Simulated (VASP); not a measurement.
# SrFeO3 (Pm-3m) in VASP: a series of runs

Runs on SrFeO3. Level: PBEsol+U. Tasks: relaxation of cell and atoms, single point.

Program: VASP 6.6.1. These are calculated values, not measurements. Logs are shortened: lines on timing, memory, paths and dates and some standing lists are left out, and cuts for length are marked.

## (1) The cell of the first run

The structure is cubic, space group Pm-3m (No. 221). The conventional cell has a = 3.829 Å, b = 3.829 Å, c = 3.829 Å, α = 90.00°, β = 90.00°, γ = 90.00°. Sr (site symmetry m-3m) has 12 O at 2.71 Å and 8 Fe at 3.32 Å within 3.6 Å. Fe (site symmetry m-3m) has 6 O at 1.91 Å within 2.5 Å. O (site symmetry 4/mmm) has 2 Fe at 1.91 Å within 2.5 Å.

## (2) Relaxation of cell and atoms, PBEsol+U, collinear spin, ferromagnetic start

INCAR

```
PREC     = Accurate       # precision mode
ENCUT    = 600            # plane-wave cutoff, eV
EDIFF    = 1E-7           # SCF threshold, eV
ISMEAR   = 1              # smearing method
SIGMA    = 0.15           # smearing width, eV
LREAL    = F              # projectors in reciprocal space
LASPH    = T              # aspherical terms in the spheres
NELM     = 150            # most SCF steps
ALGO     = Normal         # electronic algorithm
ISIF     = 3              # what is computed and relaxed
LWAVE    = F              # write WAVECAR
LCHARG   = F              # write CHGCAR
ISPIN    = 2              # spin polarisation
MAGMOM   = 0 3.5 0 0 0    # initial moments
LORBIT   = 11             # projections on sites
LMAXMIX  = 4              # l up to which the mixer works
LDAU     = T              # DFT+U
LDAUTYPE = 1            
LDAUL    = -1 2 -1        # shell
LDAUU    = 0 4.4 0        # U, eV
LDAUJ    = 0 0.9 0      
LDAUPRINT= 1            
GGA      = PS             # functional
IBRION   = 2              # ionic algorithm
NSW      = 60             # ionic steps
EDIFFG   = -0.02          # ionic threshold
```

KPOINTS

```
Automatic mesh
0
Gamma
  5 5 5
```

POSCAR

```
SrFeO3
1.0
    3.8288137900      0.0000000000      0.0000000000
    0.0000000000      3.8288137900      0.0000000000
    0.0000000000      0.0000000000      3.8288137900
Sr Fe O
1 1 3
Direct
    0.0000000000      0.0000000000      0.0000000000
    0.5000000000      0.5000000000      0.5000000000
    0.0000000000      0.5000000000      0.5000000000
    0.5000000000      0.0000000000      0.5000000000
    0.5000000000      0.5000000000      0.0000000000
```

Potentials or basis: VASP PAW PBE potentials, release 64 (Sr_sv, Fe, O).

Launch:

```bash
$ cat potpaw_PBE.64/Sr_sv/POTCAR potpaw_PBE.64/Fe/POTCAR potpaw_PBE.64/O/POTCAR > POTCAR
$ mpirun -np 1 vasp_std > vasp.out
```

OUTCAR:

```text
PREC = Accurate
   ENCUT = 600
   EDIFF = 1E-7
   ISMEAR = 1
   LREAL = F
   LASPH = T
   NELM = 150
   ISIF = 3
   ISPIN = 2
   LORBIT = 11
   GGA = PS
   IBRION = 2
   NSW = 60
   EDIFFG = -0.02

 ion  position               nearest neighbor table
   1  0.000  0.000  0.000-   3 2.71   4 2.71   5 2.71   3 2.71   4 2.71   3 2.71   5 2.71   3 2.71
                             4 2.71   5 2.71   4 2.71   5 2.71   2 3.32   2 3.32   2 3.32   2 3.32
   2  0.500  0.500  0.500-   3 1.91   4 1.91   5 1.91   5 1.91   4 1.91   3 1.91   1 3.32   1 3.32
                             1 3.32   1 3.32   1 3.32   1 3.32   1 3.32   1 3.32
   3  0.000  0.500  0.500-   2 1.91   2 1.91   1 2.71   1 2.71   1 2.71   1 2.71
   4  0.500  0.000  0.500-   2 1.91   2 1.91   1 2.71   1 2.71   1 2.71   1 2.71
   5  0.500  0.500  0.000-   2 1.91   2 1.91   1 2.71   1 2.71   1 2.71   1 2.71

  LATTYP: Found a simple cubic cell.
 ALAT       =     3.8288137900

  Lattice vectors:

 A1 = (   3.8288137900,   0.0000000000,   0.0000000000)
 A2 = (   0.0000000000,   3.8288137900,   0.0000000000)
 A3 = (   0.0000000000,   0.0000000000,   3.8288137900)

Analysis of symmetry for initial positions (statically):
=====================================================================
 Subroutine PRICEL returns:
 Original cell was already a primitive cell.

 Routine SETGRP: Setting up the symmetry group for a
 simple cubic supercell.

 Subroutine GETGRP returns: Found 48 space group operations
 (whereof 48 operations were pure point group operations)
 out of a pool of 48 trial point group operations.

The static configuration has the point symmetry O_h .

Analysis of symmetry for dynamics (positions and initial velocities):
=====================================================================
 Subroutine PRICEL returns:
 Original cell was already a primitive cell.

 Routine SETGRP: Setting up the symmetry group for a
 simple cubic supercell.

 Subroutine GETGRP returns: Found 48 space group operations
 (whereof 48 operations were pure point group operations)
 out of a pool of 48 trial point group operations.

The dynamic configuration has the point symmetry O_h .

Analysis of structural, dynamic, and magnetic symmetry:
=====================================================================
 Subroutine PRICEL returns:
 Original cell was already a primitive cell.

 Routine SETGRP: Setting up the symmetry group for a
 simple cubic supercell.

 Subroutine GETGRP returns: Found 48 space group operations
[... 221 lines left out ...]

  energy  without entropy=      -34.3837125990  energy(sigma->0) =      -34.38670126

atom =   2  type =  2  l = 2

 onsite density matrix

spin component  1

  0.9910  0.0000  0.0000 -0.0000  0.0000
  0.0000  0.9910  0.0000 -0.0000  0.0000
  0.0000  0.0000  0.8992 -0.0000  0.0000
 -0.0000 -0.0000 -0.0000  0.9910 -0.0000
  0.0000  0.0000  0.0000 -0.0000  0.8992

spin component  2

  0.1664 -0.0000 -0.0000  0.0000 -0.0000
 -0.0000  0.1664 -0.0000  0.0000  0.0000
 -0.0000 -0.0000  0.3553  0.0000  0.0000
  0.0000  0.0000  0.0000  0.1664  0.0000
 -0.0000  0.0000  0.0000  0.0000  0.3553

 occupancies and eigenvectors

  o =  0.1664  v =  0.0000  0.0000  0.0000  0.0000  0.0000  0.0000 -1.0000  0.0000 -0.0017  0.0000      0.0000  0.0000  0.0000  0.0000  0.0000  0.0000  0.0000  0.0000  0.0000  0.0000
  o =  0.1664  v =  0.0000  0.0000  0.0000  0.0000  0.0000  1.0000  0.0000  0.0000  0.0000  0.0000      0.0000  0.0000  0.0000  0.0000  0.0000  0.0000  0.0000  0.0000  0.0000  0.0000
  o =  0.1664  v =  0.0000  0.0000  0.0000  0.0000  0.0000  0.0000 -0.0017 -0.0000  1.0000 -0.0000      0.0000  0.0000  0.0000  0.0000  0.0000  0.0000  0.0000  0.0000  0.0000  0.0000
  o =  0.3553  v =  0.0000  0.0000  0.0000  0.0000  0.0000  0.0000  0.0000 -0.0325  0.0000  0.9995      0.0000  0.0000  0.0000  0.0000  0.0000  0.0000  0.0000  0.0000  0.0000  0.0000
  o =  0.3553  v =  0.0000  0.0000  0.0000  0.0000  0.0000  0.0000  0.0000  0.9995  0.0000  0.0325      0.0000  0.0000  0.0000  0.0000  0.0000  0.0000  0.0000  0.0000  0.0000  0.0000
  o =  0.8992  v =  0.0000 -0.0000  0.9999  0.0000 -0.0110  0.0000  0.0000  0.0000  0.0000  0.0000      0.0000  0.0000  0.0000  0.0000  0.0000  0.0000  0.0000  0.0000  0.0000  0.0000
  o =  0.8992  v =  0.0000 -0.0000 -0.0110 -0.0000 -0.9999  0.0000  0.0000  0.0000  0.0000  0.0000      0.0000  0.0000  0.0000  0.0000  0.0000  0.0000  0.0000  0.0000  0.0000  0.0000
  o =  0.9910  v =  0.0000  0.1016  0.0000 -0.9948  0.0000  0.0000  0.0000  0.0000  0.0000  0.0000      0.0000  0.0000  0.0000  0.0000  0.0000  0.0000  0.0000  0.0000  0.0000  0.0000
  o =  0.9910  v =  1.0000  0.0000  0.0000  0.0000  0.0000  0.0000  0.0000  0.0000  0.0000  0.0000      0.0000  0.0000  0.0000  0.0000  0.0000  0.0000  0.0000  0.0000  0.0000  0.0000
  o =  0.9910  v =  0.0000  0.9948  0.0000  0.1016 -0.0000  0.0000  0.0000  0.0000  0.0000  0.0000      0.0000  0.0000  0.0000  0.0000  0.0000  0.0000  0.0000  0.0000  0.0000  0.0000

--------------------------------------- Ionic step        3  -------------------------------------------

 number of electron      36.0000006 magnetization       3.9876483

 Free energy of the ion-electron system (eV)
  ---------------------------------------------------
  ext. energy  EPLUGINS =         0.00000000
  ---------------------------------------------------
  free energy    TOTEN  =       -34.38830670 eV

  energy without entropy =      -34.38391587  energy(sigma->0) =      -34.38684309

 E-fermi :   3.3866     XC(G=0): -11.7521

 val. band max:        3.3501482736   @ k =   0.2000   0.2000   0.2000
 cond. band min:       3.4029866098   @ k =   0.4000   0.4000   0.2000
 fundamental gap:      0.0528383362
 Fermi energy:         3.3866205175

 spin component 1

 k-point     1 :       0.0000    0.0000    0.0000
  band No.  band energies     occupation
      1     -29.0459      1.00000
      2     -14.9943      1.00000
      3     -13.5857      1.00000
      4     -13.5857      1.00000
      5     -11.0976      1.00000
      6     -11.0976      1.00000
[... 259 lines left out ...]
     23      10.8710      0.00000
     24      10.8710      0.00000
 Fermi energy:         3.3866205175

 spin component 2

 k-point     1 :       0.0000    0.0000    0.0000
  band No.  band energies     occupation
      1     -29.0386      1.00000
      2     -14.7815      1.00000
      3     -13.1672      1.00000
      4     -13.1672      1.00000
      5     -11.0858      1.00000
      6     -11.0858      1.00000
[... 291 lines left out ...]
  FREE ENERGIE OF THE ION-ELECTRON SYSTEM (eV)
  ---------------------------------------------------
  free  energy   TOTEN  =       -34.3883067042 eV

  energy  without entropy=      -34.3839158659  energy(sigma->0) =      -34.38684309

 reached required accuracy - stopping structural energy minimisation

 total charge

# of ion       s       p       d       tot
------------------------------------------
    1        2.000   5.770   0.224   7.994
    2        0.448   0.731   5.948   7.127
    3        1.559   3.429   0.000   4.988
    4        1.559   3.429   0.000   4.988
    5        1.559   3.429   0.000   4.988
--------------------------------------------------
tot          7.125  16.786   6.173  30.084

 magnetization (x)

# of ion       s       p       d       tot
------------------------------------------
    1        0.001   0.003   0.005   0.009
    2        0.025   0.026   3.560   3.611
    3        0.011   0.076   0.000   0.087
    4        0.011   0.076   0.000   0.087
    5        0.011   0.076   0.000   0.087
--------------------------------------------------
tot          0.060   0.258   3.565   3.882
```

CONTCAR:

```text
SrFeO3
   1.00000000000000
     3.8248199045490576    0.0000000000000000    0.0000000000000000
     0.0000000000000000    3.8248199045490576   -0.0000000000000000
     0.0000000000000000    0.0000000000000000    3.8248199045490576
  Sr              Fe              O
     1     1     3
Direct
     0.0000000000000000    0.0000000000000000    0.0000000000000000
     0.5000000000000000    0.5000000000000000    0.5000000000000000
     0.0000000000000000    0.5000000000000000    0.5000000000000000
     0.5000000000000000    0.0000000000000000    0.5000000000000000
     0.5000000000000000    0.5000000000000000    0.0000000000000000

  0.00000000E+00  0.00000000E+00  0.00000000E+00
  0.00000000E+00  0.00000000E+00  0.00000000E+00
  0.00000000E+00  0.00000000E+00  0.00000000E+00
  0.00000000E+00  0.00000000E+00  0.00000000E+00
  0.00000000E+00  0.00000000E+00  0.00000000E+00
```

Wall time 1.8 min (1 thread of AMD EPYC 7R43 (Zen 3), shared host); peak memory 0.19 GiB.

Results:

```
Free energy                                           : -34.3883 eV
Relaxed volume                                        : 11.19 Å³/atom
Relaxed cell                                          : a = 3.825 Å, b = 3.825 Å, c = 3.825 Å, α = 90.00°, β = 90.00°, γ = 90.00°
Space group after relaxing (to 0.1 Å)                 : Pm-3m (No. 221)
Energy gained by relaxing                             : 0.1 meV/atom
Ionic steps                                           : 3
Pressure after relaxing                               : 0.0 GPa
Band gap on the k mesh                                : zero (filled and empty bands overlap)
Net moment                                            : 3.99 μB per cell
Site moments                                          : Sr +0.01; Fe +3.61; O +0.09 μB
Valence electrons inside the program's atomic spheres : Sr 7.99; Fe 7.13; O 4.99
```

Step by step:
| step | energy change (eV) | largest force (eV/Å) | pressure (GPa) | volume (Å³) |
| --- | --- | --- | --- | --- |
| 1 | 0.0000 | 0.0000 | -0.50 | 56.13 |
| 2 | -0.0002 | 0.0000 | 0.33 | 55.84 |
| 3 | -0.0003 | 0.0000 | 0.00 | 55.95 |

Final structure:
```yaml
crystal:
  lattice:
    - [3.82482, 0.00000, 0.00000]
    - [0.00000, 3.82482, 0.00000]
    - [0.00000, 0.00000, 3.82482]
  atoms:
    - { symbol: Sr, position: [0.00000, 0.00000, 0.00000] }
    - { symbol: Fe, position: [0.50000, 0.50000, 0.50000] }
    - { symbol: O, position: [0.00000, 0.50000, 0.50000] }
    - { symbol: O, position: [0.50000, 0.00000, 0.50000] }
    - { symbol: O, position: [0.50000, 0.50000, 0.00000] }
```

Eigenvalues of the final occupation matrices:
| site | spin | trace | eigenvalues |
| --- | --- | --- | --- |
| site 2 d | 1 | 4.77 | 0.90 0.90 0.99 0.99 0.99 |
| site 2 d | 2 | 1.21 | 0.17 0.17 0.17 0.36 0.36 |

Caveat: the PAW data sets were made with another functional, which shifts forces and pressure a little; a cell with one magnetic atom can't hold antiferromagnetic order, which such compounds often take. The state reached can hang on the start; a lower one may exist.

## (3) Single point, PBEsol+U, collinear spin, ferromagnetic start

POSCAR, as its differences from that of step 2:

```diff
@@ -2,5 +2,5 @@
 1.0
-    3.8288137900      0.0000000000      0.0000000000
-    0.0000000000      3.8288137900      0.0000000000
-    0.0000000000      0.0000000000      3.8288137900
+    3.8308205703      0.0000000000      0.0000000000
+    0.0000000000      3.8308205703      0.0000000000
+    0.0000000000      0.0000000000      3.8308205703
 Sr Fe O
```

INCAR.step1

```
SYSTEM = SrFeO3
PREC = Accurate ; ENCUT = 520
EDIFF = 1E-7 ; ISMEAR = 1
SIGMA = 0.15 ; LREAL = .False.
LASPH = .True. ; NELM = 150
ALGO = Normal ; ISIF = 2
LWAVE = .False. ; LCHARG = .True.
ISPIN = 2 ; MAGMOM = 0 3.5 0 0 0
LMAXMIX = 4 ; LDAU = .True.
LDAUTYPE = 1 ; LDAUL = -1 2 -1
LDAUU = 0 4.4 0 ; LDAUJ = 0 0.9 0
LDAUPRINT = 1 ; GGA = PS
NBANDS = 30
```

KPOINTS.step1

```
Automatic mesh
0
Gamma
  7 7 7
  0 0 0
```

INCAR.step2

```
SYSTEM = SrFeO3
PREC = Accurate ; ENCUT = 520
EDIFF = 1E-7 ; ISMEAR = -5
SIGMA = 0.15 ; LREAL = .False.
LASPH = .True. ; NELM = 150
ALGO = Normal ; ISIF = 2
LWAVE = .False. ; LCHARG = .False.
ISPIN = 2 ; MAGMOM = 0 3.5 0 0 0
LORBIT = 10 ; LMAXMIX = 4
LDAU = .True. ; LDAUTYPE = 1
LDAUL = -1 2 -1 ; LDAUU = 0 4.4 0
LDAUJ = 0 0.9 0 ; LDAUPRINT = 1
GGA = PS ; NEDOS = 1001
ICHARG = 11
```

KPOINTS.step2

```
Automatic mesh
0
Gamma
  11 11 11
  0 0 0
```

Potentials or basis: VASP PAW PBE potentials, release 64 (Sr_sv, Fe, O).

Launch:

```bash
$ cat potpaw_PBE.64/Sr_sv/POTCAR potpaw_PBE.64/Fe/POTCAR potpaw_PBE.64/O/POTCAR > POTCAR
$ cp INCAR.step1 INCAR
$ cp KPOINTS.step1 KPOINTS
$ mpirun -np 1 vasp_std > vasp.out
$ cp INCAR.step2 INCAR
$ cp KPOINTS.step2 KPOINTS
$ mpirun -np 1 vasp_std > vasp.out
```

It took 2.7 min on 1 thread of AMD EPYC 7R43 (Zen 3), shared host; peak memory 0.22 GiB.

Results (log left out):

* Net moment: 3.99 μB per cell
* Site moments: Sr +0.01; Fe +3.60; O +0.09 μB
* Valence electrons inside the program's atomic spheres: Sr 7.99; Fe 7.12; O 4.99

Levels at points of the mesh, in eV from the Fermi level:
Spin up:
| k point | band 16 | band 17 | band 18 | band 19 | band 20 | band 21 | band 22 | band 23 | band 24 |
| --- | --- | --- | --- | --- | --- | --- | --- | --- | --- |
| (0.00, 0.00, 0.00) | -1.57 | -1.57 | -1.57 | -0.84 | -0.84 | -0.84 | 5.31 | 5.31 | 6.28 |
Spin down:
```tsv
k point	band 12	band 13	band 14	band 15	band 16	band 17	band 18	band 19	band 20	band 21
(0.00, 0.00, 0.00)	-1.30	-1.30	-0.66	-0.66	-0.66	0.48	0.48	0.48	0.81	0.81
```

Eigenvalues of the final occupation matrices:
| site | spin | trace | eigenvalues |
| --- | --- | --- | --- |
| site 2 d | 1 | 4.76 | 0.89 0.89 0.99 0.99 0.99 |
| site 2 d | 2 | 1.22 | 0.17 0.17 0.17 0.36 0.36 |

Caveat: the PAW data sets were made with another functional, which shifts forces and pressure a little; a cell with one magnetic atom can't hold antiferromagnetic order, which such compounds often take; tetrahedron occupations give inexact forces and stress in metals. The state reached can hang on the start; a lower one may exist.
